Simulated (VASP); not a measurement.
A run of VASP 6.6.1 is set up as follows.

Contents of INCAR:

```
SYSTEM = ScF3
PREC = Accurate ; ENCUT = 520
EDIFF = 1E-6 ; ISMEAR = 0
SIGMA = 0.02 ; LREAL = .False.
LASPH = .True. ; NELM = 60
ALGO = Normal ; ISIF = 2
LWAVE = .False. ; LCHARG = .False.
GGA = PE ; NBANDS = 24
```

The input KPOINTS:

```
regular mesh
0
Gamma
  6 6 6
  0 0 0
```

POSCAR

```
ScF3
1.0
    4.0624767786      0.0000000000      0.0000000000
    0.0000000000      4.0624767786      0.0000000000
    0.0000000000      0.0000000000      4.0624767786
Sc F
1 3
Direct
    0.0000000000      0.0000000000      0.0000000000
    0.5000000000      0.0000000000      0.0000000000
    0.0000000000      0.5000000000      0.0000000000
    0.0000000000      0.0000000000      0.5000000000
```

Potentials or basis: VASP PAW PBE potentials, release 64 (Sc_sv, F).

Launch:

```sh
$ cat potpaw_PBE.64/Sc_sv/POTCAR potpaw_PBE.64/F/POTCAR > POTCAR
$ mpirun -np 1 vasp_std > vasp.out
```

Problem. Predict the pressure.

Solution. 0.5 GPa.

Problem. What does it give for the band gap on the k mesh?

Solution. 6.12 eV, indirect (least direct gap 6.63 eV).

A k mesh can miss the band edges. A hybrid or GW would open this gap; PBE tends to underestimate it.

The PBE single point behind this (4 atoms in its input) took 35 s (wall time) on one MPI rank of AMD EPYC 7R43 (Zen 3). The host was shared, so the time is rough.
